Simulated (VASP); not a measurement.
# A VASP study of LaAsRuO (AM05): structure first, properties next, part 3 of 8

Aim: relax LaAsRuO, then compute properties on the relaxed cell. The start is a computed cell from the Materials Project.

VASP 6.6.1; AM05, no spin polarisation; plane waves and PAW (La, As, Ru_pv, O).

Still holding for the runs below: This run has no spin polarisation, although Ru can carry a moment. The k-mesh is coarse for a metal.

So far. Step 2 (Full relaxation (AM05)): It ends with a largest force of 0.009 eV/Å and a pressure of 0.02 GPa. Step 3 (Second relaxation): It ends with a largest force of 0.005 eV/Å and a pressure of -0.01 GPa. The volume moved by only 0.10 %, so the volume is settled.

### Step 4. Density, ELF and potential (AM05)

A single point on the relaxed cell gives a clean self-consistent state, with density, ELF and potential written out.

File INCAR:

```
SYSTEM = LaAsRuO
PREC = Accurate
ENCUT = 520
EDIFF = 1E-06
NELM = 100
ISMEAR = 0
SIGMA = 0.05
LREAL = .FALSE.
ALGO = Normal
GGA = AM
NBANDS = 44
LASPH = .TRUE.
LORBIT = 11
LWAVE = .FALSE.
LCHARG = .TRUE.
ISIF = 2
LELF = .TRUE.
LVHAR = .TRUE.
```

File POSCAR:

```
LaAsRuO
1.0
    4.1233174851      0.0000000000      0.0000000000
    0.0000000000      4.1233174851      0.0000000000
    0.0000000000      0.0000000000      8.8611824229
La As Ru O
2 2 2 2
Direct
    0.0000000000      0.5000000000      0.7899150141
    0.5000000000      0.0000000000      0.2100849859
    0.0000000000      0.5000000000      0.4394266647
    0.5000000000      0.0000000000      0.5605733353
    0.0000000000      0.0000000000      0.0000000000
    0.5000000000      0.5000000000      0.0000000000
    0.0000000000      0.0000000000      0.5000000000
    0.5000000000      0.5000000000      0.5000000000
```

File KPOINTS:

```
Automatic mesh
0
Gamma
5 5 3
0 0 0
```

Potentials, in the order of the species: La, As, Ru_pv and O (PBE family, release 64).

Run with:

```sh
mpirun -np 4 vasp_std
```

Output:

```text
[banner, memory and clock lines left out]
running    4 mpi-ranks, on    1 nodes
 distrk:  each k-point on    4 cores,    1 groups
 distr:  one band on    1 cores,    4 groups

 POSCAR found type information on POSCAR LaAsRuO
 POSCAR found :  4 types and       8 ions
 [... a notice as in an earlier step ...]

 LDA part: xc-table for (Slater+PW92), standard interpolation
 POSCAR, INCAR and KPOINTS ok, starting setup
 FFT: planning ... GRIDC
 FFT: planning ... GRID_SOFT
 FFT: planning ... GRID
 WAVECAR not read
 entering main loop
       N       E                     dE             d eps       ncg     rms          rms(c)
DAV:   1     0.989860116165E+03    0.98986E+03   -0.30629E+04  1120   0.233E+03
DAV:   2     0.151660177710E+03   -0.83820E+03   -0.81322E+03  1204   0.507E+02
DAV:   3    -0.132566221004E+02   -0.16492E+03   -0.15965E+03  1568   0.237E+02
DAV:   4    -0.504901103522E+02   -0.37233E+02   -0.36020E+02  1948   0.749E+01
DAV:   5    -0.554205809127E+02   -0.49305E+01   -0.48498E+01  1952   0.284E+01    0.142E+01
DAV:   6    -0.531279377111E+02    0.22926E+01   -0.89888E+01  1704   0.218E+01    0.134E+01
DAV:   7    -0.515403888015E+02    0.15875E+01   -0.33369E+01  1792   0.272E+01    0.721E+00
DAV:   8    -0.509139641236E+02    0.62642E+00   -0.66537E+00  1984   0.122E+01    0.335E+00
DAV:   9    -0.508572564512E+02    0.56708E-01   -0.85707E-01  1864   0.427E+00    0.107E+00
DAV:  10    -0.508331503178E+02    0.24106E-01   -0.16531E-01  1896   0.232E+00    0.346E-01
DAV:  11    -0.508342734924E+02   -0.11232E-02   -0.23088E-02  1936   0.812E-01    0.246E-01
DAV:  12    -0.508341161551E+02    0.15734E-03   -0.29749E-03  1896   0.318E-01    0.772E-02
DAV:  13    -0.508341448474E+02   -0.28692E-04   -0.70502E-04  1920   0.129E-01    0.289E-02
DAV:  14    -0.508341599727E+02   -0.15125E-04   -0.94592E-05  1960   0.564E-02    0.156E-02
DAV:  15    -0.508341670572E+02   -0.70845E-05   -0.27385E-05  1784   0.274E-02    0.696E-03
DAV:  16    -0.508341684541E+02   -0.13968E-05   -0.94661E-06  1688   0.162E-02    0.326E-03
DAV:  17    -0.508341685532E+02   -0.99098E-07   -0.68047E-07   672   0.932E-03
   1 F= -.50834169E+02 E0= -.50827728E+02  d E =-.128814E-01
```

Elapsed: 22 s, on 4 MPI ranks of AMD EPYC 9R45, shared host; peak memory 0.66 GiB.

Parts of OUTCAR (step 4):

```text
  LATTYP: Found a simple tetragonal cell.
 ALAT       =     4.1233174851
 C/A-ratio  =     2.1490419923

 Found     12 irreducible k-points:

   ENCUT  =  520.0 eV  38.22 Ry    6.18 a.u.   7.67  7.67 16.48*2*pi/ulx,y,z

   NELECT =      72.0000    total number of electrons

 E-fermi :   7.9051

 k-point     1 :       0.0000    0.0000    0.0000
  band No.  band energies     occupation
    ...
     31       5.9959      2.00000
     32       7.0121      2.00000
     33       7.4185      2.00000
     34       7.5249      2.00000
     35       7.5249      2.00000
     36       8.2630      0.00000
     37       9.3235      0.00000
     38       9.7002      0.00000
     39       9.9344      0.00000
     40       9.9383      0.00000
    ...

 k-point     2 :       0.2000    0.0000    0.0000
  band No.  band energies     occupation
    ...
     30       6.0915      2.00000
     31       6.2873      2.00000
     32       6.8704      2.00000
     33       7.1255      2.00000
     34       7.2756      2.00000
     35       7.9519      0.18597
     36       8.1156      0.00000
     37       8.4866      0.00000
     38       8.9418      0.00000
     39       9.3552      0.00000
    ...

  Total       -0.0210681     -0.0210681      0.0286906      0.0000000     -0.0000000      0.0000000
  in kB       -0.2240527     -0.2240527      0.3051160      0.0000000     -0.0000000      0.0000000
  external PRESSURE =      -0.0476631 kB  Pullay stress =       0.0000000 kB

  energy-cutoff  :      520.00
  volume of cell :      150.66
      direct lattice vectors                 reciprocal lattice vectors
     4.123317485  0.000000000  0.000000000     0.242523163  0.000000000  0.000000000
     0.000000000  4.123317485  0.000000000     0.000000000  0.242523163  0.000000000
     0.000000000  0.000000000  8.861182423     0.000000000  0.000000000  0.112851756

 POSITION                                       TOTAL-FORCE (eV/Angst)
 -----------------------------------------------------------------------------------
      0.00000      2.06166      6.99958         0.000000      0.000000      0.004123
      2.06166      0.00000      1.86160        -0.000000     -0.000000     -0.004123
      0.00000      2.06166      3.89384         0.000000     -0.000000     -0.001558
      2.06166      0.00000      4.96734         0.000000     -0.000000      0.001558
      0.00000      0.00000      0.00000         0.000000      0.000000      0.000000
      2.06166      2.06166      0.00000         0.000000     -0.000000      0.000000
      0.00000      0.00000      4.43059         0.000000      0.000000      0.000000
      2.06166      2.06166      4.43059         0.000000     -0.000000      0.000000
 -----------------------------------------------------------------------------------
    total drift:                                0.000000     -0.000000     -0.000000

  FREE ENERGIE OF THE ION-ELECTRON SYSTEM (eV)
  ---------------------------------------------------
  free  energy   TOTEN  =       -50.8341685532 eV

  energy  without entropy=      -50.8212871665  energy(sigma->0) =      -50.82772786

 total charge
# of ion       s       p       d       f       tot
--------------------------------------------------
    1        2.075   5.537   0.968   0.275   8.855
    2        2.075   5.537   0.968   0.275   8.855
    3        1.363   1.191   0.090   0.000   2.644
    4        1.363   1.191   0.090   0.000   2.644
    5        0.376   6.080   6.269   0.000  12.725
    6        0.376   6.080   6.269   0.000  12.725
    7        1.613   3.310   0.000   0.000   4.924
    8        1.613   3.310   0.000   0.000   4.924
--------------------------------------------------
tot         10.855  32.234  14.654   0.551  58.294

[... 5 parts as in an earlier step ...]

[... 6 further parts left out ...]
```

Numbers from this step:

```
SCF cycles              : 17
free energy (TOTEN)     : -50.8342 eV
energy at zero smearing : -50.8277 eV
pressure                : -0.004766 GPa
```

Valence electrons inside each PAW sphere by angular momentum. Sphere charges, by row:

| atom | s (e) | p (e) | d (e) | f (e) | tot (e) |
| --- | --- | --- | --- | --- | --- |
| La1 | 2.075 | 5.537 | 0.968 | 0.275 | 8.855 |
| La2 | 2.075 | 5.537 | 0.968 | 0.275 | 8.855 |
| As3 | 1.363 | 1.191 | 0.09 | 0 | 2.644 |
| As4 | 1.363 | 1.191 | 0.09 | 0 | 2.644 |
| Ru5 | 0.376 | 6.08 | 6.269 | 0 | 12.72 |
| Ru6 | 0.376 | 6.08 | 6.269 | 0 | 12.72 |
| O7 | 1.613 | 3.31 | 0 | 0 | 4.924 |
| O8 | 1.613 | 3.31 | 0 | 0 | 4.924 |

Electrostatic potential energy in the ac plane at fractional y = 0.000, with atoms of La and As and Ru and O within 0.2 Å of it. With pseudopotentials it is smooth inside the atoms' cores, unlike the true potential.

Ten even steps from '_' (-80 eV) to '@' (5 eV), each cell a mean:
```
::::==##@@@@@@@@@@@@@@**--::
==++##%%@@@@@@@@@@@@@@%%**==
%%%%@@@@@@@@@@@@@@@@@@@@%%%%
@@@@@@@@@@@@@@@@@@@@@@@@@@@@
@@@@@@@@@@@@@@@@@@@@@@@@@@@@
@@@@@@@@@@@@@@@@@@@@@@@@@@@@
@@@@@@@@@@@@@@@@@@@@@@@@@@@@
@@@@@@@@@@@@%%%%%%@@@@@@@@@@
@@@@@@@@%%**++==++##@@@@@@@@
@@@@@@@@**==++**====%%@@@@@@
==**%%%%**==**##++==##%%%%++
----##%%##++======++%%@@**--
--==%%@@@@%%****##%%@@@@##==
##%%@@@@@@@@@@@@@@@@@@@@@@%%
@@@@@@@@@@@@@@@@@@@@@@@@@@@@
@@@@@@@@@@%%%%%%%%%%@@@@@@@@
@@@@@@%%%%**====++##%%@@@@@@
@@@@@@%%**::______--##%%@@@@
@@@@@@%%==________..**%%@@@@
@@@@@@%%++..______::**%%@@@@
@@@@@@%%##++::::--++%%%%@@@@
****%%%%%%%%######%%%%%%##**
::--++##@@@@@@@@@@@@@@##==--
..::==##@@@@@@@@@@@@%%**--..
```
Columns run along a (4.1 Å; values clipped at the 3rd and 97th percentile), rows up along c (8.9 Å). Atoms in or near the plane, at fractional coordinates: La at (0.50, 0.21), As at (0.50, 0.56), Ru at (0.00, 0.00), O at (0.00, 0.50).

ELF in the ac plane at fractional y = 0.000, with atoms of La and As and Ru and O within 0.2 Å of it. It is the smooth field of the valence electrons, not physical close to the nuclei.

Values, 24 rows by 14 columns, each cell a mean:
```
0.13 0.31 0.44 0.30 0.21 0.22 0.20 0.19 0.21 0.21 0.22 0.34 0.44 0.24
0.42 0.43 0.36 0.26 0.21 0.20 0.18 0.17 0.19 0.20 0.22 0.29 0.40 0.43
0.33 0.33 0.30 0.26 0.22 0.18 0.14 0.13 0.15 0.19 0.23 0.27 0.31 0.33
0.33 0.33 0.30 0.25 0.18 0.14 0.10 0.10 0.11 0.15 0.21 0.27 0.31 0.33
0.26 0.25 0.21 0.17 0.13 0.11 0.11 0.11 0.11 0.11 0.14 0.18 0.23 0.26
0.12 0.12 0.11 0.12 0.17 0.25 0.34 0.37 0.31 0.23 0.15 0.12 0.11 0.12
0.05 0.06 0.10 0.19 0.45 0.66 0.80 0.82 0.76 0.61 0.33 0.16 0.07 0.05
0.06 0.06 0.13 0.34 0.73 0.89 0.95 0.96 0.94 0.87 0.59 0.27 0.09 0.06
0.29 0.23 0.19 0.36 0.77 0.91 0.95 0.95 0.94 0.89 0.62 0.29 0.19 0.25
0.74 0.65 0.40 0.36 0.67 0.81 0.83 0.82 0.83 0.80 0.54 0.34 0.50 0.69
0.80 0.82 0.67 0.44 0.60 0.74 0.72 0.71 0.74 0.72 0.50 0.48 0.77 0.81
0.51 0.71 0.75 0.48 0.54 0.78 0.86 0.87 0.85 0.74 0.44 0.56 0.79 0.65
0.67 0.77 0.71 0.39 0.42 0.76 0.93 0.94 0.89 0.69 0.32 0.47 0.78 0.74
0.82 0.78 0.51 0.23 0.27 0.57 0.79 0.82 0.74 0.49 0.19 0.28 0.65 0.79
0.52 0.43 0.19 0.09 0.13 0.24 0.36 0.39 0.32 0.21 0.09 0.10 0.29 0.46
0.11 0.09 0.05 0.06 0.18 0.34 0.47 0.50 0.43 0.30 0.12 0.05 0.06 0.10
0.04 0.04 0.08 0.25 0.62 0.77 0.80 0.80 0.80 0.75 0.49 0.19 0.05 0.04
0.07 0.07 0.17 0.52 0.83 0.85 0.73 0.67 0.79 0.86 0.75 0.41 0.10 0.07
0.18 0.14 0.22 0.57 0.84 0.82 0.58 0.46 0.69 0.84 0.78 0.46 0.14 0.15
0.31 0.25 0.23 0.44 0.78 0.83 0.71 0.65 0.77 0.83 0.68 0.36 0.21 0.27
0.32 0.31 0.27 0.30 0.57 0.75 0.81 0.82 0.80 0.72 0.45 0.28 0.29 0.32
0.38 0.39 0.34 0.28 0.29 0.40 0.53 0.56 0.49 0.37 0.26 0.29 0.37 0.39
0.31 0.41 0.42 0.31 0.23 0.20 0.17 0.16 0.17 0.21 0.26 0.34 0.45 0.38
0.02 0.18 0.44 0.32 0.23 0.22 0.17 0.15 0.19 0.22 0.24 0.36 0.39 0.10
```
Columns run along a (4.1 Å), rows up along c (8.9 Å). Atoms in or near the plane, at fractional coordinates: La at (0.50, 0.21), As at (0.50, 0.56), Ru at (0.00, 0.00), O at (0.00, 0.50).

Valence density in the ac plane at fractional y = 0.000, with atoms of La and As and Ru and O within 0.2 Å of it. It is the smooth field of the valence electrons, not physical close to the nuclei.

Values in e/Å³, 24 rows by 14 columns, each cell a mean:
```
 7.2  5.9  2.6  0.8  0.2  0.1  0.1  0.1  0.1  0.2  0.4  1.1  3.9  6.4
 3.2  2.5  1.0  0.4  0.2  0.1  0.1  0.1  0.1  0.1  0.2  0.5  1.6  2.7
 0.7  0.6  0.3  0.2  0.1  0.1  0.1  0.1  0.1  0.1  0.1  0.2  0.4  0.6
 0.2  0.2  0.1  0.1  0.1  0.1  0.0  0.0  0.0  0.1  0.1  0.1  0.2  0.2
 0.1  0.1  0.1  0.1  0.1  0.0  0.0  0.0  0.0  0.0  0.1  0.1  0.1  0.1
 0.1  0.1  0.1  0.1  0.1  0.1  0.1  0.1  0.1  0.1  0.1  0.1  0.1  0.1
 0.0  0.0  0.1  0.1  0.1  0.1  0.2  0.2  0.2  0.1  0.1  0.1  0.1  0.0
 0.1  0.1  0.1  0.1  0.2  0.3  0.4  0.4  0.4  0.3  0.2  0.1  0.1  0.1
 0.2  0.1  0.1  0.2  0.4  0.5  0.6  0.6  0.6  0.5  0.3  0.2  0.1  0.1
 0.7  0.6  0.3  0.3  0.5  0.5  0.3  0.1  0.4  0.5  0.4  0.3  0.4  0.6
 3.7  2.4  0.9  0.5  0.5  0.5  0.1 -0.1  0.3  0.5  0.5  0.6  1.4  2.9
 7.2  4.8  1.5  0.6  0.5  0.6  0.5  0.4  0.5  0.5  0.5  0.7  2.6  5.7
 5.7  3.7  1.2  0.5  0.4  0.5  0.6  0.6  0.6  0.4  0.3  0.6  2.0  4.4
 1.7  1.1  0.5  0.2  0.2  0.3  0.4  0.4  0.3  0.2  0.2  0.3  0.7  1.3
 0.3  0.2  0.1  0.1  0.1  0.2  0.2  0.3  0.2  0.2  0.1  0.1  0.2  0.3
 0.1  0.1  0.1  0.1  0.2  0.3  0.4  0.5  0.4  0.3  0.1  0.1  0.1  0.1
 0.0  0.1  0.1  0.2  0.5  0.9  1.3  1.3  1.2  0.8  0.3  0.1  0.1  0.0
 0.1  0.1  0.1  0.4  1.0  1.5  1.5  1.3  1.6  1.5  0.7  0.3  0.1  0.1
 0.1  0.1  0.2  0.5  1.3  1.6  0.9  0.4  1.3  1.6  1.0  0.4  0.1  0.1
 0.2  0.2  0.2  0.5  1.2  1.6  1.3  1.1  1.5  1.6  0.9  0.4  0.2  0.2
 0.4  0.4  0.3  0.4  0.8  1.2  1.5  1.5  1.4  1.1  0.6  0.4  0.3  0.4
 1.7  1.3  0.7  0.4  0.4  0.5  0.7  0.7  0.6  0.5  0.4  0.5  0.9  1.4
 5.5  4.4  1.9  0.7  0.3  0.2  0.2  0.2  0.2  0.3  0.4  0.9  2.8  4.8
 8.0  6.8  3.2  1.0  0.3  0.2  0.1  0.1  0.2  0.2  0.4  1.3  4.7  7.3
```
Columns run along a (4.1 Å), rows up along c (8.9 Å). Atoms in or near the plane, at fractional coordinates: La at (0.50, 0.21), As at (0.50, 0.56), Ru at (0.00, 0.00), O at (0.00, 0.50).

In this run the pressure is 0.00 GPa, small enough to go on.

(Part 3 of 8 ends here.)

[Lines on the potential files, build, host, timing and source positions are cut from VASP's logs without a mark.]

[Logs are printed without paths, hosts, clocks, repeated set-up lines and the standing remarks that a program may print on its own settings, such as how far it seeks lower states.]

[Hosts, paths, dates, database ids (printed as entryN), source tags and the programs' standing remarks are cut or masked in the printed files.]

[A measured line is paired with the nearest computed mode of its activity, which favours agreement.]

[In band tables of VASP the shares of atoms and orbitals are scaled to a sum of 1 inside the atoms' spheres.]
